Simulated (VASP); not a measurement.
# ZnCu2SnS4 with LDA: from relaxation to properties, part 2 of 4

Wanted: the relaxed cell of ZnCu2SnS4 and its properties. The start is a cell from a database of measured crystal structures.

VASP 6.6.1, plane waves and PAW; the level of theory is named at each step.

Still holding for the runs below: This run has no spin polarisation, although Cu can carry a moment.

So far, gap on the k-mesh (eV): step 2 (full relaxation (LDA)) 0.194. The relaxed cell has a = 5.321, c = 10.628 Å (conventional setting).

### 3. Second relaxation

Level of this step: LDA, no spin polarisation; plane waves and PAW (Sn_d, Zn, Cu, S) (VASP).

A relaxation keeps the plane waves of the cell it began with, so it is repeated from the new cell, on a basis made for it.

The input, INCAR:

```
SYSTEM = ZnCu2SnS4
PREC = Accurate
ENCUT = 400
EDIFF = 1E-06
NELM = 100
ISMEAR = -1
SIGMA = 0.05
LREAL = .FALSE.
ALGO = Normal
GGA = CA
NBANDS = 44
LORBIT = 11
LWAVE = .FALSE.
LCHARG = .FALSE.
KPAR = 4
IBRION = 2
NSW = 60
ISIF = 3
EDIFFG = -0.01
```

The input, POSCAR:

```
ZnCu2SnS4
1.0
   -2.6607423928      2.6607423911      5.3138514369
    2.6607423928     -2.6607423911      5.3138514369
    2.6607423911      2.6607423928     -5.3138514369
Sn Zn Cu S
1 1 2 4
Direct
    0.5000000000      0.5000000000      0.0000000000
    0.2500000000      0.7500000000      0.5000000000
    0.7500000000      0.2500000000      0.5000000000
    0.0000000000      0.0000000000      0.0000000000
    0.6387953666      0.6299819112      0.5292261405
    0.8904307739      0.3612046334      0.9911865446
    0.1007557707      0.1095692261      0.4707738595
    0.3700180888      0.8992442293      0.0088134554
```

The input, KPOINTS:

```
Automatic mesh
0
Gamma
7 7 7
0 0 0
```

Potentials, in the order of the species: Sn_d, Zn, Cu and S (LDA family, release 64).

Run with:

```console
$ mpirun -np 4 vasp_std
```

The log of the run:

```text
[... set-up lines as in an earlier step ...]
 entering main loop
       N       E                     dE             d eps       ncg     rms          rms(c)
DAV:   1     0.669138350283E+03    0.66914E+03   -0.27607E+04  4584   0.179E+03
DAV:   2     0.751243947730E+02   -0.59401E+03   -0.57663E+03  4584   0.473E+02
DAV:   3    -0.329640382927E+02   -0.10809E+03   -0.10574E+03  5752   0.201E+02
DAV:   4    -0.409099780459E+02   -0.79459E+01   -0.78595E+01  6304   0.559E+01
DAV:   5    -0.412604651824E+02   -0.35049E+00   -0.34977E+00  6808   0.123E+01    0.187E+01
DAV:   6    -0.408185964539E+02    0.44187E+00   -0.44449E+01  6928   0.114E+02    0.136E+01
DAV:   7    -0.383279147871E+02    0.24907E+01   -0.12534E+01  6080   0.935E+01    0.863E+00
DAV:   8    -0.386350307496E+02   -0.30712E+00   -0.50610E+00  7216   0.271E+01    0.427E+00
DAV:   9    -0.384568600861E+02    0.17817E+00   -0.15702E+00  6184   0.238E+01    0.697E-01
DAV:  10    -0.384566998117E+02    0.16027E-03   -0.10863E-01  7040   0.503E+00    0.271E-01
DAV:  11    -0.384572495143E+02   -0.54970E-03   -0.11767E-02  7456   0.953E-01    0.163E-01
DAV:  12    -0.384573560333E+02   -0.10652E-03   -0.20395E-03  7004   0.107E+00    0.105E-01
DAV:  13    -0.384572645836E+02    0.91450E-04   -0.59718E-04  7080   0.689E-01    0.704E-02
DAV:  14    -0.384571894103E+02    0.75173E-04   -0.34664E-04  6992   0.392E-01    0.323E-02
DAV:  15    -0.384571935907E+02   -0.41804E-05   -0.88231E-05  6112   0.557E-02    0.119E-02
DAV:  16    -0.384571937974E+02   -0.20673E-06   -0.31880E-06  4160   0.211E-02
   1 F= -.38457194E+02 E0= -.38456920E+02  d E =-.384572E+02
 curvature:   0.00 expect dE= 0.000E+00 dE for cont linesearch  0.000E+00
 trial: gam= 0.00000 g(F)=  0.177E-04 g(S)=  0.207E-04 ort = 0.000E+00 (trialstep = 0.100E+01)
 search vector abs. value=  0.384E-04
 reached required accuracy - stopping structural energy minimisation
```

The job ended after 3 min (4 MPI ranks of AMD EPYC 7R43, shared host; peak memory 1.4 GiB; 12 min of CPU time).

From OUTCAR (step 3):

```text
  LATTYP: Found a body centered tetragonal cell.
 ALAT       =     5.3214847839
 C/A-ratio  =     1.9971311214

The static configuration has the point symmetry S_4 .

 Found     52 irreducible k-points:

   dimension x,y,z NGX =    42 NGY =   42 NGZ =   42
   dimension x,y,z NGXF=    84 NGYF=   84 NGZF=   84

   ENCUT  =  400.0 eV  29.40 Ry    5.42 a.u.  10.62 10.62 10.62*2*pi/ulx,y,z

   NELECT =      72.0000    total number of electrons

 E-fermi :   5.5084

 k-point     1 :       0.0000    0.0000    0.0000
  band No.  band energies     occupation
    ...
     32       3.3679      2.00000
     33       3.5737      2.00000
     34       5.3211      1.95386
     35       5.3211      1.95386
     36       5.3719      1.87768
     37       5.5655      0.48426
     38       7.1150      0.00000
     39       8.0606      0.00000
     40       8.9921      0.00000
     41       8.9921      0.00000
    ...

 k-point     2 :       0.1429   -0.0000    0.0000
  band No.  band energies     occupation
    ...
     32       3.5029      2.00000
     33       3.6586      2.00000
     34       4.6899      2.00000
     35       5.1169      1.99921
     36       5.2703      1.98307
     37       6.1972      0.00000
     38       7.4354      0.00000
     39       8.2927      0.00000
     40       8.7943      0.00000
     41       8.8822      0.00000
    ...

  Total       -0.0165365     -0.0165365      0.0537883      0.0000000     -0.0000000      0.0000000
  in kB       -0.1760670     -0.1760670      0.5726948      0.0000001     -0.0000000      0.0000000
  external PRESSURE =       0.0735202 kB  Pullay stress =       0.0000000 kB

 POSITION                                       TOTAL-FORCE (eV/Angst)
 -----------------------------------------------------------------------------------
      0.00000      0.00000      5.31385         0.000000     -0.000000     -0.000000
      2.66074      0.00000      2.65693         0.000000     -0.000000     -0.000000
     -0.00000      2.66074      2.65693         0.000000     -0.000000     -0.000000
      0.00000      0.00000      0.00000         0.000000     -0.000000     -0.000000
      1.38468      1.43158      3.92986        -0.001185      0.009270      0.002053
      1.22916      4.04543      1.38399        -0.009270     -0.001185     -0.002053
      1.27606      1.22916     -1.38399         0.001185     -0.009270      0.002053
      1.43158     -1.38468      6.69784         0.009270      0.001185     -0.002053
 -----------------------------------------------------------------------------------
    total drift:                                0.000001      0.000001      0.000002

  FREE ENERGIE OF THE ION-ELECTRON SYSTEM (eV)
  ---------------------------------------------------
  free  energy   TOTEN  =       -38.4571937974 eV

  energy  without entropy=      -38.4566453247  energy(sigma->0) =      -38.45691956

 total charge
# of ion       s       p       d       tot
------------------------------------------
    1        1.124   1.134  10.105  12.363
    2        0.559   0.532   9.801  10.891
    3        0.408   0.443   9.260  10.110
    4        0.407   0.440   9.258  10.106
    5        1.327   2.385   0.000   3.712
    6        1.327   2.385   0.000   3.712
    7        1.327   2.385   0.000   3.712
    8        1.327   2.385   0.000   3.712
--------------------------------------------------
tot          7.805  12.088  38.424  58.317

[... 4 parts as in an earlier step ...]

[... 7 further parts left out ...]
```

Little changed from the start: no atom moved by 0.005 Å and no cell edge by 0.1 %.

This step gave:

| Item | Value |
| --- | --- |
| free energy (TOTEN) | -38.46 eV |
| energy at zero smearing | -38.46 eV |
| pressure | 0.007352 GPa |
| SCF cycles over all ionic steps | 16 |
| gap on the k-mesh | 0.1936 eV |
| least direct gap on the k-mesh | 0.1936 eV |

It ends with a largest force of 0.010 eV/Å and a pressure of 0.01 GPa. The volume moved by under 0.01 %: the run met its threshold at the first step.

### 4. Single point with fields (LDA)

The relaxed cell gets a fresh self-consistent run, on a basis set for its own volume, to fix the density and to check the remaining stress.

INCAR: that of step 3 with these lines changed.

```diff
@@ -13,7 +13,5 @@
 LWAVE = .FALSE.
-LCHARG = .FALSE.
-KPAR = 4
-IBRION = 2
-NSW = 60
-ISIF = 3
-EDIFFG = -0.01
+LCHARG = .TRUE.
+ISIF = 2
+LELF = .TRUE.
+LVHAR = .TRUE.
```

POSCAR is that of step 3.

KPOINTS is that of step 3.

Run with:

```console
$ mpirun -np 4 vasp_std
```

The log of the run:

```text
[banner, memory and clock lines left out]
running    4 mpi-ranks, on    1 nodes
 distrk:  each k-point on    4 cores,    1 groups
 distr:  one band on    1 cores,    4 groups

 POSCAR found type information on POSCAR SnZnCuS
 POSCAR found :  4 types and       8 ions
 LDA part: xc-table for (Slater(with rela. corr.)+CA(PZ))
 , standard interpolation
 POSCAR, INCAR and KPOINTS ok, starting setup
 FFT: planning ... GRIDC
 FFT: planning ... GRID_SOFT
 FFT: planning ... GRID
 WAVECAR not read
 entering main loop
       N       E                     dE             d eps       ncg     rms          rms(c)
[... 1 cycle as in an earlier step ...]
DAV:   2     0.751243947724E+02   -0.59401E+03   -0.57663E+03  4584   0.473E+02
DAV:   3    -0.329640382935E+02   -0.10809E+03   -0.10574E+03  5752   0.201E+02
DAV:   4    -0.409099780457E+02   -0.79459E+01   -0.78595E+01  6304   0.559E+01
DAV:   5    -0.412604651833E+02   -0.35049E+00   -0.34977E+00  6808   0.123E+01    0.187E+01
DAV:   6    -0.408185964537E+02    0.44187E+00   -0.44449E+01  6928   0.114E+02    0.136E+01
DAV:   7    -0.383279147877E+02    0.24907E+01   -0.12534E+01  6080   0.935E+01    0.863E+00
DAV:   8    -0.386350307498E+02   -0.30712E+00   -0.50610E+00  7216   0.271E+01    0.427E+00
DAV:   9    -0.384568600871E+02    0.17817E+00   -0.15702E+00  6184   0.238E+01    0.697E-01
DAV:  10    -0.384566998126E+02    0.16027E-03   -0.10863E-01  7040   0.503E+00    0.271E-01
DAV:  11    -0.384572495159E+02   -0.54970E-03   -0.11767E-02  7456   0.953E-01    0.163E-01
DAV:  12    -0.384573560343E+02   -0.10652E-03   -0.20395E-03  7004   0.107E+00    0.105E-01
DAV:  13    -0.384572645846E+02    0.91450E-04   -0.59718E-04  7080   0.689E-01    0.704E-02
DAV:  14    -0.384571894113E+02    0.75173E-04   -0.34664E-04  6992   0.392E-01    0.323E-02
DAV:  15    -0.384571935918E+02   -0.41804E-05   -0.88231E-05  6112   0.557E-02    0.119E-02
DAV:  16    -0.384571937982E+02   -0.20646E-06   -0.31880E-06  4160   0.211E-02
   1 F= -.38457194E+02 E0= -.38456920E+02  d E =-.548473E-03
```

Wall time 3.5 min (4 MPI ranks); peak memory 0.79 GiB.

From OUTCAR (step 4):

```text
The static configuration has the point symmetry S_4 .

 Found     52 irreducible k-points:

   NELECT =      72.0000    total number of electrons

 E-fermi :   5.5084

  Total       -0.0165363     -0.0165363      0.0537884     -0.0000000     -0.0000000      0.0000000
  in kB       -0.1760655     -0.1760655      0.5726960     -0.0000004     -0.0000000      0.0000000
  external PRESSURE =       0.0735217 kB  Pullay stress =       0.0000000 kB

 POSITION                                       TOTAL-FORCE (eV/Angst)
 -----------------------------------------------------------------------------------
      0.00000      0.00000      5.31385         0.000000      0.000000     -0.000000
      2.66074      0.00000      2.65693        -0.000000      0.000000      0.000000
     -0.00000      2.66074      2.65693         0.000000      0.000000      0.000000
      0.00000      0.00000      0.00000        -0.000000      0.000000     -0.000000
      1.38468      1.43158      3.92986        -0.001185      0.009270      0.002053
      1.22916      4.04543      1.38399        -0.009270     -0.001185     -0.002053
      1.27606      1.22916     -1.38399         0.001185     -0.009270      0.002053
      1.43158     -1.38468      6.69784         0.009270      0.001185     -0.002053
 -----------------------------------------------------------------------------------
    total drift:                                0.000001      0.000001      0.000002

  FREE ENERGIE OF THE ION-ELECTRON SYSTEM (eV)
  ---------------------------------------------------
  free  energy   TOTEN  =       -38.4571937982 eV

  energy  without entropy=      -38.4566453256  energy(sigma->0) =      -38.45691956

[... 16 parts as in an earlier step ...]
```

This step gave:

* SCF cycles: 16

Valence electrons inside each PAW sphere by angular momentum. Sphere charges, by row:

| atom | s (e) | p (e) | d (e) | tot (e) |
| --- | --- | --- | --- | --- |
| Sn1 | 1.124 | 1.134 | 10.11 | 12.36 |
| Zn2 | 0.559 | 0.532 | 9.801 | 10.89 |
| Cu3 | 0.408 | 0.443 | 9.26 | 10.11 |
| Cu4 | 0.407 | 0.44 | 9.258 | 10.11 |
| S5 | 1.327 | 2.385 | 0 | 3.712 |
| S6 | 1.327 | 2.385 | 0 | 3.712 |
| S7 | 1.327 | 2.385 | 0 | 3.712 |
| S8 | 1.327 | 2.385 | 0 | 3.712 |

ELF in the ac plane of the conventional cell at fractional y = 0.000, with atoms of Sn and Zn and Cu within 0.2 Å of it. It is the smooth field of the valence electrons, not physical close to the nuclei.

Values, 24 rows by 15 columns, each cell a mean:
```
0.02 0.08 0.18 0.19 0.18 0.11 0.04 0.02 0.03 0.07 0.14 0.19 0.18 0.14 0.03
0.14 0.18 0.24 0.34 0.36 0.26 0.12 0.06 0.08 0.18 0.32 0.36 0.28 0.20 0.16
0.18 0.24 0.39 0.53 0.53 0.38 0.21 0.14 0.16 0.30 0.48 0.55 0.47 0.30 0.19
0.12 0.21 0.39 0.51 0.48 0.32 0.20 0.17 0.18 0.25 0.41 0.52 0.47 0.29 0.14
0.04 0.10 0.22 0.31 0.29 0.21 0.14 0.09 0.11 0.19 0.25 0.32 0.28 0.15 0.06
0.02 0.03 0.09 0.16 0.18 0.17 0.05 0.01 0.02 0.12 0.19 0.18 0.13 0.06 0.02
0.02 0.04 0.09 0.16 0.18 0.18 0.08 0.02 0.04 0.13 0.18 0.19 0.13 0.06 0.03
0.06 0.11 0.20 0.29 0.29 0.21 0.17 0.14 0.15 0.20 0.26 0.31 0.25 0.15 0.08
0.19 0.23 0.32 0.41 0.42 0.31 0.20 0.17 0.18 0.26 0.38 0.43 0.37 0.27 0.20
0.33 0.33 0.35 0.40 0.38 0.29 0.17 0.11 0.13 0.22 0.34 0.40 0.37 0.34 0.33
0.21 0.32 0.37 0.31 0.25 0.15 0.08 0.04 0.05 0.10 0.20 0.29 0.34 0.36 0.25
0.15 0.15 0.34 0.28 0.17 0.07 0.03 0.01 0.02 0.04 0.12 0.23 0.35 0.25 0.10
0.13 0.19 0.36 0.29 0.20 0.09 0.04 0.02 0.02 0.06 0.14 0.24 0.35 0.29 0.12
0.30 0.36 0.36 0.34 0.30 0.19 0.10 0.05 0.07 0.14 0.24 0.33 0.34 0.37 0.33
0.28 0.29 0.35 0.41 0.39 0.31 0.19 0.13 0.15 0.25 0.36 0.41 0.38 0.31 0.28
0.13 0.18 0.27 0.36 0.38 0.29 0.21 0.18 0.19 0.24 0.35 0.39 0.32 0.22 0.15
0.04 0.07 0.14 0.23 0.25 0.22 0.16 0.10 0.13 0.20 0.23 0.26 0.19 0.10 0.05
0.01 0.03 0.06 0.13 0.18 0.18 0.06 0.02 0.02 0.13 0.20 0.16 0.09 0.04 0.02
0.02 0.05 0.10 0.18 0.20 0.20 0.09 0.03 0.05 0.15 0.21 0.21 0.14 0.07 0.03
0.07 0.14 0.27 0.38 0.36 0.25 0.19 0.15 0.17 0.22 0.31 0.39 0.33 0.20 0.09
0.15 0.24 0.41 0.53 0.51 0.36 0.21 0.17 0.19 0.29 0.46 0.54 0.48 0.32 0.18
0.18 0.21 0.33 0.45 0.46 0.33 0.17 0.10 0.12 0.25 0.41 0.47 0.39 0.25 0.19
0.09 0.15 0.20 0.26 0.27 0.18 0.08 0.04 0.05 0.12 0.22 0.27 0.22 0.18 0.11
0.01 0.05 0.17 0.17 0.15 0.08 0.03 0.01 0.02 0.05 0.10 0.16 0.18 0.11 0.01
```
Columns run along a (5.3 Å), rows up along c (10.6 Å), edges of the conventional cell, whose origin can differ from the input's. Atoms in or near the plane, at fractional coordinates: Sn at (0.00, 0.50), Zn at (0.50, 0.25), Cu at (0.50, 0.75), Cu at (0.00, 0.00).

Electrostatic potential energy in the ac plane of the conventional cell at fractional y = 0.000, with atoms of Sn and Zn and Cu within 0.2 Å of it. With pseudopotentials it is smooth inside the atoms' cores, unlike the true potential.

Values in eV, 24 rows by 15 columns, each cell a mean:
```
-47 -36 -13   1   3   4   4   4   4   4   3   2  -4 -26 -44
-22 -13  -2   1   2   3   4   4   4   4   3   2   0  -7 -19
  0   1   1   1   2   2   3   3   3   3   2   1   1   1   0
  3   3   2   1   1   1  -2  -5  -3   0   1   1   2   2   3
  4   3   3   2   1  -6 -23 -33 -30 -14  -1   2   3   3   4
  4   4   4   3   0 -17 -41 -51 -47 -30  -6   2   3   4   4
  4   4   4   3   1 -14 -36 -47 -43 -25  -4   2   3   4   4
  3   3   3   3   2  -2 -13 -22 -18  -7   1   2   3   3   3
  0   0   1   2   2   2   1   0   1   2   2   2   2   1   0
-17 -10  -3   0   2   3   3   3   3   3   2   1  -1  -6 -15
-51 -45 -19  -3   1   3   4   4   4   3   2  -1  -9 -35 -50
-53 -53 -38  -7   0   3   4   4   4   3   2  -2 -20 -51 -53
-53 -53 -33  -5   0   3   4   4   4   3   2  -2 -17 -49 -53
-43 -32 -11  -2   1   3   3   4   4   3   2   0  -5 -22 -40
 -6  -4  -1   1   2   2   2   2   2   2   2   1   0  -2  -5
  1   2   2   2   1   0  -3  -5  -4  -1   1   2   2   2   1
  3   3   3   2   0  -6 -11 -11 -11  -9  -2   2   3   3   3
  4   4   3   2  -2 -10 -11  -9 -10 -11  -6   1   3   4   4
  4   4   3   2  -1  -9 -11 -10 -11 -11  -5   1   3   4   4
  4   3   3   2   0  -3  -9 -10 -10  -6  -1   1   2   3   3
  2   2   2   1   1   1   0  -1  -1   1   1   1   2   2   2
 -5  -2   1   2   2   3   3   3   3   3   3   2   1   0  -4
-33 -23  -6   1   3   4   4   4   4   4   3   2  -1 -15 -30
-51 -40 -17   0   3   4   4   4   4   4   4   2  -6 -30 -48
```
Columns run along a (5.3 Å; values clipped at the 3rd and 97th percentile), rows up along c (10.6 Å), edges of the conventional cell, whose origin can differ from the input's. Atoms in or near the plane, at fractional coordinates: Sn at (0.00, 0.50), Zn at (0.50, 0.25), Cu at (0.50, 0.75), Cu at (0.00, 0.00).

Valence density in the ac plane of the conventional cell at fractional y = 0.000, with atoms of Sn and Zn and Cu within 0.2 Å of it. It is the smooth field of the valence electrons, not physical close to the nuclei.

Ten steps, logarithmic in the rise over the least value, from '_' (0 e/Å³) to '@' (16 e/Å³), each cell a mean:
```
@@##--..______________..::++%%
++--::....__________....::::==
..............____............
____........::::::::........__
______....::++##**--::....____
________..==%%@@@@**::..______
________..--##@@%%++::..______
______....::--++==::....______
..............................
--::........________......::::
##++--....____________..::==**
@@##==::______________..--**%%
%%##==::______________..--**%%
++==::....____________..::--++
::..........______..........::
______........::::........____
________..::++##**--....______
________..==%%@@@@**::..______
________..--##@@%%++::..______
______....::--++==::......____
..............................
::::........________......::::
**++::....____________..::--**
@@##==..______________..::**@@
```
Columns run along a (5.3 Å), rows up along c (10.6 Å), edges of the conventional cell, whose origin can differ from the input's. Atoms in or near the plane, at fractional coordinates: Sn at (0.00, 0.50), Zn at (0.50, 0.25), Cu at (0.50, 0.75), Cu at (0.00, 0.00).

In this run the pressure is 0.01 GPa, small enough to go on.

(Part 2 of 4 ends here.)

[Lines on the potential files, build, host, timing and source positions are cut from VASP's logs without a mark.]

[Logs are printed without paths, hosts, clocks, repeated set-up lines and the standing remarks that a program may print on its own settings, such as how far it seeks lower states.]

[Hosts, paths, dates, database ids (printed as entryN), source tags and the programs' standing remarks are cut or masked in the printed files.]

[A measured line is paired with the nearest computed mode of its activity, which favours agreement.]

[In band tables of VASP the shares of atoms and orbitals are scaled to a sum of 1 inside the atoms' spheres.]
